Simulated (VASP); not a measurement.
# MgO: convergence, surface energy

MgO, slab, 6 atoms in the cell. LDA; PAW potentials Mg, O (LDA set). VASP 6.6.1.

Wanted: surface energy within 0.02 J/m²; top spacing change within 0.8 % of the bulk spacing; face levels within 0.05 eV.

Crystal: MgO, Fm-3m; Vacuum (Å): 12; k-point spacing in the plane (1/Å): 0.35; Face: (1 0 0).

Face levels: vacuum level at each face, counted from the valence top.

The series start from free planes on each face: 2; EDIFFG: -0.02; SCF threshold EDIFF (eV): 1e-6; ionic algorithm: IBRION 2; LREAL: .FALSE.; Cutoff ENCUT (eV): 525; atomic planes: 5. Each series keeps the choices made before it, and each single choice may use up half of a tolerance. Times cover all steps of a run.

## Free planes on each face

| Free planes on each face | Surface energy (J/m²) | Top spacing change (% of the bulk spacing) | Face levels, largest deviation (eV) | Time (s) |
|---|---|---|---|---|
| 1 | 1.250 | 0.31 | 0.013 | 82 |
| 2 | 1.250 | 0.16 | 0.000 | 82 |
| all (reference) | 1.250 | 0.16 | 0.000 | 75 |

Chosen: 1, the loosest value from which every tighter one stays within half of the tolerance.

## EDIFFG

| EDIFFG | Surface energy (J/m²) | Top spacing change (% of the bulk spacing) | Face levels, largest deviation (eV) | Time (s) |
|---|---|---|---|---|
| -0.1 | 1.250 | 0.07 | 0.010 | 62 |
| -0.05 | 1.250 | 0.07 | 0.010 | 62 |
| -0.02 | 1.250 | 0.31 | 0.011 | 82 |
| -0.01 | 1.250 | 0.35 | 0.001 | 93 |
| -0.005 (reference) | 1.250 | 0.35 | 0.000 | 92 |

Chosen: -0.1.

## SCF threshold EDIFF (eV)

| SCF threshold EDIFF (eV) | Surface energy (J/m²) | Top spacing change (% of the bulk spacing) | Face levels, largest deviation (eV) | Time (s) |
|---|---|---|---|---|
| 0.0001 | 1.251 | 0.10 | 0.011 | 35 |
| 1e-5 | 1.250 | 0.07 | 0.014 | 46 |
| 1e-6 | 1.250 | 0.07 | 0.007 | 62 |
| 1e-7 (reference) | 1.250 | 0.07 | 0.000 | 55 |

Chosen: 0.0001.

## Ionic algorithm

| Ionic algorithm | Surface energy (J/m²) | Top spacing change (% of the bulk spacing) | Face levels, largest deviation (eV) | Time (s) |
|---|---|---|---|---|
| IBRION 2 | 1.251 | 0.10 | 0.000 | 35 |
| IBRION 1 | 1.251 | 0.10 | 0.000 | 34 |
| IBRION 1, MAXMIX 40 | 1.251 | 0.10 | 0.039 | 34 |
| IBRION 2, POTIM 0.2 | 1.250 | 0.10 | 0.021 | 41 |
| IBRION 3 | 1.250 | 0.35 | 0.012 | 52 |

Chosen: IBRION 2; no other choice that stays within half of the tolerance saves 30 % of the time.

## LREAL

| LREAL | Surface energy (J/m²) | Top spacing change (% of the bulk spacing) | Face levels, largest deviation (eV) | Time (s) |
|---|---|---|---|---|
| .FALSE. | 1.251 | 0.10 | 0.000 | 35 |
| Auto | 1.251 | 0.10 | 0.001 | 48 |

Chosen: .FALSE..

## Cutoff ENCUT (eV)

| Cutoff ENCUT (eV) | Surface energy (J/m²) | Top spacing change (% of the bulk spacing) | Face levels, largest deviation (eV) | Time (s) |
|---|---|---|---|---|
| 400 | 1.257 | 0.04 | 0.010 | 32 |
| 460 | 1.251 | 0.08 | 0.003 | 32 |
| 525 | 1.251 | 0.10 | 0.043 | 35 |
| 600 (reference) | 1.251 | 0.06 | 0.000 | 46 |

Chosen: 600; the next looser run is off by more than half of the tolerance, so convergence isn't shown beyond this value.

## Atomic planes

| Atomic planes | Surface energy (J/m²) | Top spacing change (% of the bulk spacing) | Face levels, largest deviation (eV) | Time (s) |
|---|---|---|---|---|
| 3 | 1.252 | 0.07 | 0.020 | 30 |
| 5 | 1.251 | 0.06 | 0.011 | 46 |
| 6 | 1.251 | 0.07 | 0.012 | 63 |
| 8 (reference) | 1.251 | 0.08 | 0.000 | 83 |

Chosen: 3.

## All choices together

| Input | Surface energy (J/m²) | Top spacing change (% of the bulk spacing) | Face levels, largest deviation (eV) | Time (s) |
|---|---|---|---|---|
| chosen settings | 1.252 | 0.07 | 0.034 | 30 |
| reference settings throughout | 1.249 | 0.28 | 0.000 | 446 |

The chosen settings stay within the tolerance of the reference run, but the reference itself isn't shown to be converged in: Cutoff ENCUT (eV).

Values of the reference run: Face levels: 5.514, 5.514 eV.

## The input

INCAR.step1:
```
PREC = Accurate
ENCUT = 600
EDIFF = 1E-4
ISMEAR = 0
SIGMA = 0.05
LREAL = False
LASPH = True
ALGO = Normal
NELM = 120
LWAVE = False
LCHARG = False
GGA = CA
KPAR = 8
```

INCAR.step3, as INCAR.step1 but for:
```
+ LVHAR = True
+ LVACPOTAV = True
+ LDIPOL = True
+ IDIPOL = 3
+ DIPOL = 0.5 0.5 0.5
+ IBRION = 2
+ NSW = 80
+ EDIFFG = -0.1
+ ISIF = 2
```

KPOINTS.step1:
```
Automatic mesh
0
Gamma
  7 7 26
  0 0 0
```

KPOINTS.step2:
```
Automatic mesh
0
Gamma
  7 7 1
  0 0 0
```

POSCAR.step1:
```
MgO
1.0
    2.9298869592      0.0000000000      0.0000000000
    0.0000000000      2.9298869592      0.0000000000
    1.4649434795      1.4649434795      2.0717429369
Mg O
1 1
Direct
    0.0000000000      0.0000000000      0.0000000000
    0.5000000000      0.5000000000      0.0000000000
```

POSCAR.step2:
```
MgO
1.0
    2.9298869592      0.0000000000      0.0000000000
    0.0000000000      2.9298869592      0.0000000000
    0.0000000000      0.0000000000     16.1434858731
Mg O
3 3
Direct
    0.2500000000      0.2500000000      0.3716669403
    0.7500000000      0.7500000000      0.5000000000
    0.2500000000      0.2500000000      0.6283330597
    0.7500000000      0.7500000000      0.3716669403
    0.2500000000      0.2500000000      0.5000000000
    0.7500000000      0.7500000000      0.6283330597
```

POSCAR.step3:
```
MgO
1.0
    2.9298869592      0.0000000000      0.0000000000
    0.0000000000      2.9298869592      0.0000000000
    0.0000000000      0.0000000000     16.1434858731
Mg O
3 3
Selective dynamics
Direct
    0.2500000000      0.2500000000      0.3716669403  T T T
    0.7500000000      0.7500000000      0.5000000000  F F F
    0.2500000000      0.2500000000      0.6283330597  T T T
    0.7500000000      0.7500000000      0.3716669403  T T T
    0.2500000000      0.2500000000      0.5000000000  F F F
    0.7500000000      0.7500000000      0.6283330597  T T T
```

Commands (each step's output is kept before the next begins):
```
cat potpaw_LDA.64/Mg/POTCAR potpaw_LDA.64/O/POTCAR > POTCAR
cp INCAR.step1 INCAR
cp KPOINTS.step1 KPOINTS
cp POSCAR.step1 POSCAR
mpirun -np 8 vasp_std > vasp.out
rm WAVECAR CHG
cp KPOINTS.step2 KPOINTS
cp POSCAR.step2 POSCAR
mpirun -np 8 vasp_std > vasp.out
rm WAVECAR CHG
cp INCAR.step3 INCAR
cp POSCAR.step3 POSCAR
mpirun -np 8 vasp_std > vasp.out
```

Limits: The face is cut as in the bulk; no reconstruction is tried; the run at 525 alone is off, which may come from the loose EDIFF and not from this setting.

The chosen input took VASP 6.6.1 30 s on 8 cores (Intel Xeon Platinum 8259CL @ 2.50GHz (Skylake/Cascade Lake)), a shared host.

## An input that fails: ionic steps asked for in every step of the chain, without IBRION and POTIM

VASP's message: Fatal error! IBRION=0, but no entry for POTIM on file INCAR. MUST be specified!.

k-point spacing in the plane (1/Å): 0.35 becomes 0.9.

Changes against the starting input:
```
- ISMEAR = 0
+ ISMEAR = -5
+ NSW = 30
```
